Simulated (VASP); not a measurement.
# Rb2BrCl: structure and properties in VASP

Wanted: the relaxed cell of Rb2BrCl and its properties. The steps: rough relaxation of the start cell, relaxing cell and atoms (rev-vdW-DF2), density, ELF and potential (rev-vdW-DF2), bands along the symmetry lines (rev-vdW-DF2), total and projected DOS (rev-vdW-DF2), bands along the symmetry lines (rev-vdW-DF2 + SOC), optical spectrum (rev-vdW-DF2), band structure (TB-mBJ) and band structure (rev-vdW-DF2), changed input. The cell is invented: it takes the structure of a Materials Project entry for K2BrCl (space group 166 there), with some of its atoms replaced by other elements, volume scaled by an estimate. It may not be a known or stable phase.

Program: VASP 6.6.1. Level of theory: rev-vdW-DF2; plane waves and PAW (Rb_sv, Br, Cl), in the first sound run; inputs show where later runs differ. Results are calculated unless marked as measured.

## 1. The starting structure

Before any relaxation, the start is as follows. It takes space group R-3m (No. 166, trigonal). The conventional cell has a = 4.681 Å, b = 4.681 Å, c = 22.985 Å, α = 90.00°, β = 90.00°, γ = 120.00°. Rb has 3 Cl at 3.26 Å and 3 Br at 3.36 Å nearest. Nearest to Br lie 6 Rb at 3.36 Å. Nearest to Cl lie 6 Rb at 3.26 Å. It derives from K2BrCl. it takes the structure of a Materials Project entry for K2BrCl (space group 166 there), with some of its atoms replaced by other elements, volume scaled by an estimate. Farther neighbours and most contacts between anions are not listed.

As a file:

```
Rb Br Cl
1.0
     2.34026    1.35115    7.66165
    -2.34026    1.35115    7.66165
     0.00000   -2.70230    7.66165
Rb Br Cl
2 1 1
Direct
  0.74619 0.74619 0.74619
  0.25381 0.25381 0.25381
  0.50000 0.50000 0.50000
  0.00000 0.00000 0.00000
```

## 2. Rough relaxation of the start cell

The start is only an estimate, so a cheap relaxation brings it near a minimum before any careful run. rev-vdW-DF2 revises the exchange of vdW-DF2 for solids. LUSE_VDW switches on a nonlocal correlation term for dispersion.

INCAR reads:

```
SYSTEM = Rb2BrCl
PREC = Normal
ENCUT = 400
EDIFF = 1E-05
NELM = 60
ISMEAR = -1
SIGMA = 0.05
LREAL = .FALSE.
ALGO = Fast
GGA = MK
AGGAC = 0
LUSE_VDW = .TRUE.
PARAM1 = 0.1234
PARAM2 = 0.711357
ZAB_VDW = -1.8867
LASPH = .TRUE.
NBANDS = 22
LORBIT = 11
LWAVE = .FALSE.
LCHARG = .FALSE.
KPAR = 2
IBRION = 2
NSW = 40
ISIF = 3
EDIFFG = -0.04
```

POSCAR reads:

```
Rb2BrCl
1.0
    2.3402610000      1.3511500000      7.6616460000
   -2.3402610000      1.3511500000      7.6616460000
    0.0000000000     -2.7023010000      7.6616460000
Rb Br Cl
2 1 1
Direct
    0.7461906900      0.7461906900      0.7461906900
    0.2538093100      0.2538093100      0.2538093100
    0.5000000000      0.5000000000      0.5000000000
    0.0000000000      0.0000000000      0.0000000000
```

KPOINTS reads:

```
Automatic mesh
0
Gamma
4 4 4
0 0 0
```

PAW data sets: Rb_sv, Br and Cl (PBE family, release 64).

The run is started by

```sh
mpirun -np 2 vasp_std
```

What it wrote:

```text
[banner, memory and clock lines left out]
running    2 mpi-ranks, on    1 nodes
 distrk:  each k-point on    1 cores,    2 groups
 distr:  one band on    1 cores,    1 groups

 POSCAR found type information on POSCAR RbBrCl
 POSCAR found :  3 types and       4 ions
|                                                                             |
|               ----> ADVICE to this user running VASP <----                  |
|                                                                             |
|     You have switched on vdW-DFT.                                           |
|     This routine was written and supplied by Jiri Klimes. We recommend      |
|     that you carefully read and cite the following publications:            |
|       J. Klimes, D.R. Bowler, A. Michelides                                 |
|          J. Phys.: Cond Matt. 22 022201 (2010)                              |
|       J. Klimes, D.R. Bowler, A. Michelides                                 |
|          Phys. Rev. B. 83, 195131 (2011)                                    |
|     and references therein.                                                 |
|                                                                             |

|                                                                             |
|               ----> ADVICE to this user running VASP <----                  |
|                                                                             |
|     You enforced a specific xc type in the INCAR file but a different       |
|     [... a line on the potential file left out ...]
|     I HOPE YOU KNOW WHAT YOU ARE DOING!                                     |
|                                                                             |

 LDA part: xc-table for (Slater+PW92), standard interpolation
 POSCAR, INCAR and KPOINTS ok, starting setup
 FFT: planning ... GRIDC
 FFT: planning ... GRID_SOFT
 FFT: planning ... GRID
 WAVECAR not read
 entering main loop
       N       E                     dE             d eps       ncg     rms          rms(c)
DAV:   1     0.184562247284E+03    0.18456E+03   -0.11814E+04   572   0.997E+02
DAV:   2     0.823620138275E+01   -0.17633E+03   -0.16697E+03   792   0.218E+02
DAV:   3    -0.644154479429E+01   -0.14678E+02   -0.14619E+02   898   0.621E+01
DAV:   4    -0.673535928862E+01   -0.29381E+00   -0.29352E+00   794   0.893E+00
DAV:   5    -0.674332692786E+01   -0.79676E-02   -0.79673E-02   810   0.128E+00    0.426E+00
RMM:   6    -0.617344904069E+01    0.56988E+00   -0.98004E-01   572   0.327E+00    0.293E+00
RMM:   7    -0.613270003273E+01    0.40749E-01   -0.69971E-01   572   0.260E+00    0.190E+00
RMM:   8    -0.615463632839E+01   -0.21936E-01   -0.16562E-01   573   0.159E+00    0.948E-01
RMM:   9    -0.613715925306E+01    0.17477E-01   -0.35698E-02   591   0.697E-01    0.330E-01
RMM:  10    -0.613796833342E+01   -0.80908E-03   -0.18407E-02   655   0.442E-01    0.151E-01
RMM:  11    -0.613790947969E+01    0.58854E-04   -0.22938E-03   682   0.192E-01    0.380E-02
RMM:  12    -0.613796265960E+01   -0.53180E-04   -0.82135E-04   712   0.101E-01    0.167E-02
RMM:  13    -0.613799731512E+01   -0.34656E-04   -0.25164E-04   693   0.540E-02    0.679E-03
RMM:  14    -0.613800750508E+01   -0.10190E-04   -0.88627E-05   589   0.338E-02    0.865E-03
RMM:  15    -0.613801113018E+01   -0.36251E-05   -0.43976E-05   449   0.233E-02
   1 F= -.61380111E+01 E0= -.61380111E+01  d E =-.613801E+01
 curvature:   0.00 expect dE= 0.000E+00 dE for cont linesearch  0.000E+00
 trial: gam= 0.00000 g(F)=  0.710E-04 g(S)=  0.156E-01 ort = 0.000E+00 (trialstep = 0.100E+01)
 search vector abs. value=  0.157E-01
 bond charge predicted
       N       E                     dE             d eps       ncg     rms          rms(c)
DAV:   1    -0.625500916500E+01   -0.11700E+00   -0.21714E+00   704   0.808E+00    0.168E+00
RMM:   2    -0.616596505644E+01    0.89044E-01   -0.17032E-01   573   0.220E+00    0.685E-01
RMM:   3    -0.614898553096E+01    0.16980E-01   -0.84411E-02   572   0.147E+00    0.301E-01
RMM:   4    -0.614878355103E+01    0.20198E-03   -0.52883E-03   587   0.438E-01    0.838E-02
RMM:   5    -0.614880669397E+01   -0.23143E-04   -0.17640E-03   683   0.216E-01    0.474E-02
RMM:   6    -0.614884107752E+01   -0.34384E-04   -0.39963E-04   774   0.983E-02    0.310E-02
RMM:   7    -0.614886111590E+01   -0.20038E-04   -0.16423E-04   672   0.652E-02    0.124E-02
RMM:   8    -0.614886890730E+01   -0.77914E-05   -0.83769E-05   557   0.395E-02
   2 F= -.61488689E+01 E0= -.61488689E+01  d E =-.108578E-01
[...]
3 F= -.61500714E+01 E0= -.61500714E+01  d E =-.120603E-01
 curvature:  -0.39 expect dE=-0.391E-03 dE for cont linesearch -0.386E-03
 ZBRENT: interpolating
 opt :   1.7822  next Energy=    -6.151001 (dE=-0.130E-01)
 bond charge predicted
       N       E                     dE             d eps       ncg     rms          rms(c)
DAV:   1    -0.617470399784E+01   -0.24641E-01   -0.48082E-01   674   0.380E+00    0.801E-01
RMM:   2    -0.615482986737E+01    0.19874E-01   -0.37869E-02   573   0.104E+00    0.317E-01
RMM:   3    -0.615113619677E+01    0.36937E-02   -0.18380E-02   572   0.687E-01    0.145E-01
RMM:   4    -0.615112337438E+01    0.12822E-04   -0.12370E-03   573   0.207E-01    0.337E-02
RMM:   5    -0.615114739417E+01   -0.24020E-04   -0.48249E-04   680   0.993E-02    0.221E-02
RMM:   6    -0.615115241517E+01   -0.50210E-05   -0.78384E-05   575   0.421E-02
   4 F= -.61511524E+01 E0= -.61511524E+01  d E =-.131413E-01
 curvature:  -0.93 expect dE=-0.972E-05 dE for cont linesearch -0.185E-05
 trial: gam= 0.00000 g(F)=  0.775E-05 g(S)=  0.265E-05 ort =-0.176E-03 (trialstep = 0.116E+01)
 search vector abs. value=  0.104E-04
 reached required accuracy - stopping structural energy minimisation
```

Wall time 5.2 min (2 MPI ranks of Intel Xeon 6975P-C (Granite Rapids), shared host); peak memory 1.1 GiB; 10 min of CPU time.

The logs omit lines about the potential files and the build; timing stands in the text.

OUTCAR, selected parts (step 2):

```text
ion  position               nearest neighbor table
   1  0.746  0.746  0.746-   4 3.26   4 3.26   4 3.26   3 3.36   3 3.36   3 3.36   2 4.55   2 4.55
                             2 4.55   2 4.83   2 4.83   2 4.83
   2  0.254  0.254  0.254-   4 3.26   4 3.26   4 3.26   3 3.36   3 3.36   3 3.36   1 4.55   1 4.55
                             1 4.55   1 4.83   1 4.83   1 4.83
   3  0.500  0.500  0.500-   2 3.36   2 3.36   1 3.36   1 3.36   2 3.36   1 3.36
   4  0.000  0.000  0.000-   1 3.26   1 3.26   2 3.26   2 3.26   1 3.26   2 3.26

  LATTYP: Found a trigonal (rhomboedric) cell.
 ALAT       =     8.1242382597
 COS(alpha) =     0.8340438767

 Subroutine GETGRP returns: Found 12 space group operations
 (whereof 12 operations were pure point group operations)

The static configuration has the point symmetry D_3d.

 Found     13 irreducible k-points:

   k-points           NKPTS =     13   k-points in BZ     NKDIM =     13   number of bands    NBANDS=     22

   dimension x,y,z NGX =    40 NGY =   40 NGZ =   40
   dimension x,y,z NGXF=    80 NGYF=   80 NGZF=   80

   ENCUT  =  400.0 eV  29.40 Ry    5.42 a.u.  13.25 13.25 13.25*2*pi/ulx,y,z

   NELECT =      32.0000    total number of electrons

 k-points in reciprocal lattice and weights: Automatic mesh
   0.00000000  0.00000000  0.00000000       0.016
   0.25000000  0.00000000  0.00000000       0.094
   0.50000000  0.00000000  0.00000000       0.047
   0.25000000  0.25000000  0.00000000       0.094
   0.50000000  0.25000000  0.00000000       0.188
  -0.25000000  0.25000000  0.00000000       0.094
   0.50000000  0.50000000  0.00000000       0.047
   0.25000000  0.25000000  0.25000000       0.031
   0.50000000  0.25000000  0.25000000       0.094
  -0.25000000  0.25000000  0.25000000       0.094
   0.50000000  0.50000000  0.25000000       0.094
  -0.25000000  0.50000000  0.25000000       0.094
   0.50000000  0.50000000  0.50000000       0.016

 average (electrostatic) potential at core
       1 -38.3369       2 -38.3369       3 -64.3330       4 -94.4337

 E-fermi :  -0.5509

 k-point     1 :       0.0000    0.0000    0.0000
  band No.  band energies     occupation
    ...
     12      -2.4259      2.00000
     13      -2.4259      2.00000
     14      -1.9018      2.00000
     15      -1.7604      2.00000
     16      -1.7604      2.00000
     17       2.5223      0.00000
     18       5.0769      0.00000
     19       5.5734      0.00000
     20       5.5734      0.00000
     21       5.6317      0.00000
    ...

 k-point     2 :       0.2500    0.0000    0.0000
  band No.  band energies     occupation
    ...
     12      -2.5624      2.00000
     13      -2.4163      2.00000
     14      -2.1099      2.00000
     15      -2.0072      2.00000
     16      -1.8429      2.00000
     17       3.6379      0.00000
     18       4.9274      0.00000
     19       5.1263      0.00000
     20       5.7241      0.00000
     21       6.4145      0.00000
    ...

 k-point     3 :       0.5000    0.0000    0.0000
  band No.  band energies     occupation
    ...
     12      -2.4373      2.00000
     13      -2.4129      2.00000
     14      -2.3913      2.00000
     15      -2.0715      2.00000
     16      -1.9149      2.00000
     17       4.6340      0.00000
     18       4.6686      0.00000
     19       5.2722      0.00000
     20       5.7483      0.00000
     21       7.3178      0.00000
    ...

Total vdW correction in eV:      5.9341485

  Total       -0.0071616     -0.0071616     -0.0108423      0.0000000      0.0000000      0.0000000
  in kB       -0.0756826     -0.0756826     -0.1145787      0.0000000      0.0000000      0.0000000
  external PRESSURE =      -0.0886480 kB  Pullay stress =       0.0000000 kB

  energy-cutoff  :      400.00
  volume of cell :      151.61
      direct lattice vectors                 reciprocal lattice vectors
     2.373303382  1.370227019  7.770160712     0.210676816  0.121634315  0.042899161
    -2.373303382  1.370227019  7.770160712    -0.210676816  0.121634315  0.042899161
     0.000000000 -2.740455067  7.770160715     0.000000000 -0.243268630  0.042899145

 POSITION                                       TOTAL-FORCE (eV/Angst)
 -----------------------------------------------------------------------------------
      0.00000     -0.00000     17.39170        -0.000000      0.000000     -0.008960
      0.00000     -0.00000      5.91878        -0.000000     -0.000000      0.008960
      0.00000     -0.00000     11.65524        -0.000000      0.000000     -0.000000
      0.00000      0.00000      0.00000         0.000000      0.000000     -0.000000
 -----------------------------------------------------------------------------------
    total drift:                                0.000000      0.000000     -0.000000

  FREE ENERGIE OF THE ION-ELECTRON SYSTEM (eV)
  ---------------------------------------------------
  free  energy   TOTEN  =        -6.1511524152 eV

  energy  without entropy=       -6.1511524152  energy(sigma->0) =       -6.15115242

Total vdW correction in eV:      5.9342898

 reached required accuracy - stopping structural energy minimisation

 total charge
# of ion       s       p       d       tot
------------------------------------------
    1        1.939   5.364   0.023   7.326
    2        1.939   5.364   0.023   7.326
    3        1.615   3.289   0.001   4.905
    4        1.596   3.540   0.000   5.137
--------------------------------------------------
tot          7.089  17.558   0.047  24.694

[... 3 further parts left out ...]
```

CONTCAR:

```
Rb2BrCl
   1.00000000000000
     2.3733033822102083    1.3702270194719961    7.7701607123723555
    -2.3733033822102083    1.3702270194719961    7.7701607123723555
     0.0000000000000000   -2.7404550672264616    7.7701607148701006
  Rb              Br              Cl
     2     1     1
Direct
     0.7460893408613354    0.7460893408613354    0.7460893408613706
     0.2539106591386646    0.2539106591386646    0.2539106591386295
     0.5000000000000000    0.5000000000000000    0.5000000000000000
     0.0000000000000000    0.0000000000000000    0.0000000000000000
```

The gap is read on the k-mesh alone, so it is an upper bound where the band edges lie off the mesh. This relaxation is a rough one on cheap settings, only to bring the start near its minimum. The PAW data sets were made with PBE, which is usual practice but a small mismatch for other functionals. The run keeps the 12 symmetry operations of its start, so it cannot find a distortion of lower symmetry.

Relaxation path:

```
step  energy less that of the first step (eV)  largest force (eV/Å)  pressure (GPa)  volume (Å³)
   1                                   0.0000                0.0271            0.72       145.36
   2                                  -0.0109                0.0169            0.30       148.84
   3                                  -0.0121                0.0053           -0.17       153.29
   4                                  -0.0131                0.0090           -0.01       151.61
```

```
conventional cell, symmetrised  before   after  change
                         a (Å)   4.681   4.747  +1.4 %
                         b (Å)   4.681   4.747  +1.4 %
                         c (Å)  22.985  23.310  +1.4 %
              volume (Å³/atom)   36.34   37.90  +4.3 %
```

Final coordinates:

```
Rb Br Cl
1.0
     2.37330    1.37023    7.77016
    -2.37330    1.37023    7.77016
     0.00000   -2.74046    7.77016
Rb Br Cl
2 1 1
Direct
  0.74609 0.74609 0.74609
  0.25391 0.25391 0.25391
  0.50000 0.50000 0.50000
  0.00000 0.00000 0.00000
```

This step gave:

| Quantity | Value |
| --- | --- |
| electrons | 32 |
| bands | 22 |
| irreducible k-points | 13 |
| symmetry operations | 12 |
| free energy (TOTEN) | -6.151 eV |
| Fermi energy | -0.5509 eV |
| pressure | -0.008865 GPa |
| metallic | no |
| valence top at k | 0, 0, 0 |
| conduction bottom at k | 0, 0, 0 |
| least direct gap at k | 0, 0, 0 |
| SCF cycles over all ionic steps | 38 |
| gap on the k-mesh | 4.283 eV |
| least direct gap on the k-mesh | 4.283 eV |

It ends with a largest force of 0.009 eV/Å and a pressure of -0.01 GPa.

(Part 1 of 5 ends here.)

[Lines on the potential files, build, host, timing and source positions are cut from VASP's logs without a mark.]

[Logs are printed without paths, hosts, clocks, repeated set-up lines and the standing remarks that a program may print on its own settings, such as how far it seeks lower states.]

[Hosts, paths, dates, database ids (printed as entryN), source tags and the programs' standing remarks are cut or masked in the printed files.]

[A measured line is paired with the nearest computed mode of its activity, which favours agreement.]

[In band tables of VASP the shares of atoms and orbitals are scaled to a sum of 1 inside the atoms' spheres.]
